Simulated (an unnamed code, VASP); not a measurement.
**Cross-check of GdZn between VASP and the unnamed code**

Aim: how closely do two programs agree when they are given the same cell, functional and k mesh? The cell comes out of the VASP series on this material, whose earlier steps may have relaxed, scaled or displaced it; both programs get it as it stands.

Main program and level: unnamed code; plane waves, with VASP 6.6.1 beside it; relaxation of cell and atoms at PBE and relaxation of cell and atoms at r2SCAN.

**1. Set-up**

The structure is cubic, space group Pm-3m (No. 221). The conventional cell has a = 3.602 Å, b = 3.602 Å, c = 3.602 Å, α = 90.00°, β = 90.00°, γ = 90.00°. Gd has 8 Zn at 3.12 Å nearest. Zn has 8 Gd at 3.12 Å nearest. Farther neighbours are not listed.

**2. The unnamed code: relaxation of cell and atoms, PBE**

The unnamed code runs on its default PAW (the set named soft_2) files.

The relaxed volume is the usual yardstick between codes: its relative difference is about their pressure difference at one cell divided by the bulk modulus.

The input, input.yaml:

```yaml
crystal:
  lattice:
    - [3.6023209038, 0.0, 0.0]
    - [0.0, 3.6023209038, 0.0]
    - [0.0, 0.0, 3.6023209038]
  atoms:
    - { symbol: Gd, position: [0.0, 0.0, 0.0], spin: 7.0 }
    - { symbol: Zn, position: [0.5, 0.5, 0.5] }
hamiltonian:
  xc: pbe
  pseudopotentials: { kind: paw }
magnetization:
  spin_polarized: true
kpoints:
  mp_grid: { grid: [12, 12, 12] }
scf:
  occupations: { method: methfessel_paxton, width: 0.15 }
relax:
  f_tol: 0.01
  max_steps: 60
  cell: { stress_tol: 0.05 }
output:
  forces: true
  stress: true
```

On the command line:

```sh
> dft run input.yaml --threads 4 --pin off --max-ram 9216MiB --backend cpu --events-out ev --progress --plain --runs-dir out
```

Numbers of over 12 decimals in the logs are rounded to 6 here.

The log of the run:

```text
Engine: dft, aarch64-unknown-linux-gnu
Pseudopotentials: kind: paw
Pseudopotential: Gd, paw, valence charge 18, recommended cutoff 420 eV (normal), Gd.paw
Pseudopotential: Zn, paw, valence charge 12, recommended cutoff 420 eV (normal), Zn.paw
Functional definition: PBE
  parameter kappa = 0.804
  parameter beta = 0.066725
  exchange = pbe_x(kappa = kappa, mu = beta*pi^2/3)
  correlation = pbe_c(beta = beta)
Crystal: 2 atoms, lattice volume = 46.746 Å³
Basis set: ecut = 420 eV, 925 PW (Γ), exchange–correlation on 50×50×50 points (8 copies of the dense FFT grid, shifted against one another)
Bands: 23, of which v1, the nominal top of the filled ones, is band 15 counted from 1 (14 counted from 0)
Symmetry: 48 space group operations
Space group: Pm-3m (ITA 221), of the structure as read, at distance tolerance 3.6e-5 Å
Magnetic group: BNS 221.92 (UNI 1594), of the structure as read, at distance tolerance 3.6e-5 Å
k-points: 84 of 1728
Non-local potential: Gd, projectors of the file, l = 0: 3, l = 1: 2, l = 2: 2, l = 3: 3
Non-local potential: Zn, projectors of the file, l = 0: 2, l = 1: 2, l = 2: 3, l = 3: 1
PAW form: soft (Blöchl's): semilocal exchange-correlation on the pseudo side does not see the compensation charge
PAW one-centre angular grid: Gd, 590 points (default); XC on 64 Gauss nodes
PAW one-centre angular grid: Zn, 590 points (default); XC on 64 Gauss nodes
Initial density: superposition of atomic densities (chi_scale 0.1, normalization cell)
Starting moments: Σ|m| = 7 μB on 1 of 2 sites
Initial wavefunctions: pseudopotential atomic-orbital guess
Functional: x = pbe(κ = 0.804, μ = 0.219515), c = pbe(β = 0.066725)
iter 1 solved again at ethr=2.95e-3 eV; its pass at ethr=3.10e-3 eV (dr2=8.84e-1 eV) is discarded
SCF iter   1: F=—  HF=-12651.994962 eV  |F-HF|=—  |Δ(HF+E_count)|=         —  Δρ=3.24e-2 (↑2.28e-2 ↓3.24e-2)  dr2=8.89e-1  dr2_m=9.30e-2  M=7.124 μB ∫|m|=7.136 μB  β_m=0.30  ethr=2.95e-3  ⟨swp⟩=1.0  Hψ=22388  notcnv=0
Mixer restart at iter 1: flushing history
preconditioner: auto → Kerker (q_TF=auto, 2.534 Å⁻¹)  [metal: Δε(μ)=0.001 eV  Ē_g=9.976 eV  σ=0.150 eV  W_gap=0.01  n_scr=18 (ndim 8)  ℏωp=28.7 eV  f_vac=0.000  D(μ)=2.93/eV (n_scr^D=26)]
spin=Collinear: Kerker preconditioning applied to the charge; magnetization (m = ρ↑ − ρ↓) channel mixes plain (no charge-response kernel on spin).
SCF iter   2: F=—  HF=-12651.882153 eV  |F-HF|=—  |Δ(HF+E_count)|=   1.13e-1  Δρ=2.14e-2 (↑1.02e-2 ↓2.14e-2)  dr2=2.53e-1  dr2_m=6.49e-2  M=7.149 μB ∫|m|=7.164 μB  β_m=0.46  ethr=2.95e-3  ⟨swp⟩=2.0  Hψ=6975  notcnv=0
SCF iter   3: F=—  HF=-12651.925657 eV  |F-HF|=—  |Δ(HF+E_count)|=   4.35e-2  Δρ=1.46e-2 (↑6.99e-3 ↓1.46e-2)  dr2=1.29e-1  dr2_m=2.81e-2  M=7.219 μB ∫|m|=7.235 μB  β_m=0.53  ethr=8.44e-4  ⟨swp⟩=2.5  Hψ=7256  notcnv=0  defer=43
SCF iter   4: F=—  HF=-12651.969173 eV  |F-HF|=—  |Δ(HF+E_count)|=   4.35e-2  Δρ=4.99e-3 (↑2.95e-3 ↓4.99e-3)  dr2=1.98e-2  dr2_m=2.18e-3  M=7.340 μB ∫|m|=7.356 μB  β_m=0.79  ethr=4.30e-4  ⟨swp⟩=2.2  Hψ=7588  notcnv=0  defer=50
SCF iter   5: F=—  HF=-12651.979366 eV  |F-HF|=—  |Δ(HF+E_count)|=   1.02e-2  Δρ=1.19e-3 (↑1.19e-3 ↓9.76e-4)  dr2=9.82e-4  dr2_m=1.81e-4  M=7.421 μB ∫|m|=7.435 μB  β_m=0.83  ethr=6.60e-5  ⟨swp⟩=2.0  Hψ=8379  notcnv=0  defer=50
SCF iter   6: F=—  HF=-12651.979446 eV  |F-HF|=—  |Δ(HF+E_count)|=   7.92e-5  Δρ=4.53e-4 (↑4.53e-4 ↓3.35e-4)  dr2=1.80e-4  dr2_m=1.69e-5  M=7.436 μB ∫|m|=7.450 μB  β_m=0.75  ethr=3.27e-6  ⟨swp⟩=2.0  Hψ=6375  notcnv=0  defer=50
SCF iter   7: F=—  HF=-12651.967937 eV  |F-HF|=—  |Δ(HF+E_count)|=         —  Δρ=7.23e-4 (↑3.67e-4 ↓7.23e-4)  dr2=2.18e-4  dr2_m=7.56e-5  M=7.452 μB ∫|m|=7.466 μB  β_m=0.75  ethr=6.01e-7  ⟨swp⟩=2.0  Hψ=6425  notcnv=0  defer=50
Mixer restart at iter 7: flushing history
iteration 7: the input's own smearing fills from here on; a Gaussian of 0.15 eV has filled iterations ahead of it
SCF iter   8: F=—  HF=-12651.968015 eV  |F-HF|=—  |Δ(HF+E_count)|=   7.76e-5  S|Δr|=    0.00e0  Δρ=3.88e-4 (↑2.56e-4 ↓3.88e-4)  dr2=1.63e-4  dr2_m=3.59e-6  M=7.450 μB ∫|m|=7.463 μB  β_m=0.64  ethr=6.01e-7  ⟨swp⟩=2.0  Hψ=6349  notcnv=0  defer=50
SCF iter   9: F=—  HF=-12651.967967 eV  |F-HF|=—  |Δ(HF+E_count)|=   4.82e-5  S|Δr|=    0.00e0  Δρ=3.85e-4 (↑1.70e-4 ↓3.85e-4)  dr2=8.66e-5  dr2_m=1.46e-5  M=7.457 μB ∫|m|=7.470 μB  β_m=0.61  ethr=5.43e-7  ⟨swp⟩=2.0  Hψ=6195  notcnv=0  defer=50
SCF iter  10: F=—  HF=-12651.967925 eV  |F-HF|=—  |Δ(HF+E_count)|=   4.16e-5  S|Δr|=    0.00e0  Δρ=1.58e-4 (↑1.12e-4 ↓1.58e-4)  dr2=1.99e-5  dr2_m=2.17e-6  M=7.457 μB ∫|m|=7.470 μB  β_m=0.52  ethr=2.89e-7  ⟨swp⟩=2.1  Hψ=5473  notcnv=0  defer=50
SCF iter  11: F=—  HF=-12651.967921 eV  |F-HF|=—  |Δ(HF+E_count)|=   4.21e-6  S|Δr|=    0.00e0  Δρ=3.82e-5 (↑3.64e-5 ↓3.82e-5)  dr2=2.40e-6  dr2_m=1.30e-7  M=7.458 μB ∫|m|=7.470 μB  β_m=0.76  ethr=6.65e-8  ⟨swp⟩=2.6  Hψ=6173  notcnv=0  defer=50
SCF iter  12: F=—  HF=-12651.967921 eV  |F-HF|=—  |Δ(HF+E_count)|=   6.24e-7  S|Δr|=    0.00e0  Δρ=7.63e-6 (↑6.43e-6 ↓7.63e-6)  dr2=1.13e-7  dr2_m=2.39e-9  M=7.458 μB ∫|m|=7.471 μB  β_m=0.81  ethr=8.01e-9  ⟨swp⟩=2.5  Hψ=6317  notcnv=0  defer=50
SCF iter  13: F=-12651.967921 eV  HF=-12651.967921 eV  |F-HF|=4.99e-9  |Δ(HF+E_count)|=   4.12e-8  S|Δr|=    0.00e0  Δρ=2.45e-6 (↑1.76e-6 ↓2.45e-6)  dr2=2.84e-9  dr2_m=1.08e-9  M=7.458 μB ∫|m|=7.471 μB  ethr=3.33e-10  ⟨swp⟩=4.3  Hψ=12069  notcnv=0
SCF 1 converged in 13 iterations: F = -12651.967921 eV  dr2 = 2.84e-9
  greatest PAW one-centre occupation: 0.999 electrons in one spin orbital (limit 2), on the Gd atom at site 0 (counted from 0), in its partial waves of l = 0
relax step   1: F+E_penalty+E_count = -12651.96792142 eV  Δ(F+E_penalty+E_count) = +0.000e0 eV  max|allowed force component| = 3.297e-29 eV/Å  Δτ_max = 0.0000 Å  P = +0.197 GPa  Ω = 46.746 Å³  (13 SCF iters, dr2 threshold 1.00e-7 eV, accepted)
[...]
relax step   2: F+E_penalty+E_count = -12651.96795369 eV  Δ(F+E_penalty+E_count) = -3.227e-5 eV  max|allowed force component| = 9.368e-31 eV/Å  Δτ_max = 0.0000 Å  P = -0.044 GPa  Ω = 46.954 Å³  energy of the carried Pulay correction = -6.615e-5 eV  (6 SCF iters, dr2 threshold 9.69e-8 eV, accepted)
[...]
relax step   3: F+E_penalty+E_count = -12651.96801767 eV  Δ(F+E_penalty+E_count) = -6.398e-5 eV  max|allowed force component| = 1.085e-30 eV/Å  Δτ_max = 0.0000 Å  P = -0.043 GPa  Ω = 46.954 Å³  stress off target by 4.34e-2 GPa  SCF on the basis re-selected at this cell (its energy is not comparable with the rows above)  (8 SCF iters)
basis re-selected at this cell: Δ(F+E_penalty+E_count) = -6.398e-5 eV, ΔP = +0.001 GPa vs the last step (what re-selecting the basis moved, of the pressure what is left beyond the Pulay correction that the steps carried, after the strain that the cell walked since its last selection, with what the two solves' SCF thresholds leave and, on support functions, any second-order correction that the steps lacked; it is no m [...]
SCF converged after 8 iterations
Stability not checked: this state was not tested for a lower state beside it, because cold or Methfessel-Paxton smearing, or corrected tetrahedra, fill the levels in a way that the test cannot read (fill_not_monotonic; see scf.lower_state_search)
Magnetization: 7.4580 μB (18.7290 up, 11.2710 down)
Absolute magnetization: 7.4713 μB (∫|ρ↑−ρ↓|, with the PAW one-centre terms)
Spin contamination: 0.0227 ħ² per cell (⟨S²⟩ above its minimum at these occupations)
Per-site moments (μB) at R_I (Å): [(7.130921, 1.288778), (0.026141, 1.288778)]
Free energy (F): -12651.968018 eV
Harris-Foulkes:  -12651.968018 eV  (|F-HF|=9.09e-12)
Internal energy: -12651.967239 eV  (E = F + TS)
E sigma→0 (E₀):  -12651.967823 eV
Entropy (-TS):   -0.000779 eV (-0.389 meV/atom)
Fermi energy:    12.036935 eV
--- Per-component energies (eV) ---
  E_band       = 33.561394
  E_kinetic    = 533.694099
  E_local      = -3597.876797  (includes V_loc(G=0)·N_el)
  E_nonlocal   = 898.634050
  E_hartree    = 1498.968677
  E_xc         = -371.122090
  E_vxc        = -305.628727  (∫ρ·V_xc dr)
  E_paw        = -8272.858341  (= ΣΔE_a)
  E_vpaw       = -493.198275  (= ΣTr[D̂ρ^β])
  E_aug_tail   = -0.000352  (compensation charges beyond the density's cutoff)
  E_ewald      = -3341.406486
  E_smearing   = -0.000779  (= −TS)
  E_closure    = 0.000000  (closes the sum)
  Σ components = -12651.968018   (vs F -12651.968018, Δ=0.00e0)
--- Forces (eV/Å), atoms counted from 1 ---
  atom   1  Gd    -0.00000000    -0.00000000     0.00000000
  atom   2  Zn     0.00000000     0.00000000    -0.00000000
  max |Σ_I F_I| component: 2.04e-30 eV/Å
--- Stress (GPa, compression-positive) ---
       -0.043397      -0.000000      -0.000000
       -0.000000      -0.043397       0.000000
       -0.000000       0.000000      -0.043397
  P = ⅓ Tr σ = -0.0434 GPa (-0.434 kbar)
--- Relaxed structure (2 steps of the walk, 2 accepted, 1 SCFs on fresh bases) ---
  F+E_penalty+E_count = -12651.96801767 eV   max|allowed force component| = 1.085e-30 eV/Å   (the final SCF, on the basis selected at the relaxed cell)
  cell:  # Å, volume = 46.9538 Å³
    - [3.607643, 0, 0]
    - [0, 3.607643, 0.0]
    - [0, 0.0, 3.607643]
  atoms:
    - { symbol: Gd, position: [0, 0, 0] }
    - { symbol: Zn, position: [0.5, 0.5, 0.5] }
```

It took 11 s on 4 threads of Arm Neoverse V1, shared host; peak memory 0.47 GiB; 39 s of CPU time.

(Continued in part 2 of 2.)

[Lines on the potential files, build, host, timing and source positions are cut from VASP's logs without a mark.]

[Logs are printed without paths, hosts, clocks, repeated set-up lines and the standing remarks that a program may print on its own settings, such as how far it seeks lower states.]

[Hosts, paths, dates, database ids (printed as entryN), source tags and the programs' standing remarks are cut or masked in the printed files.]
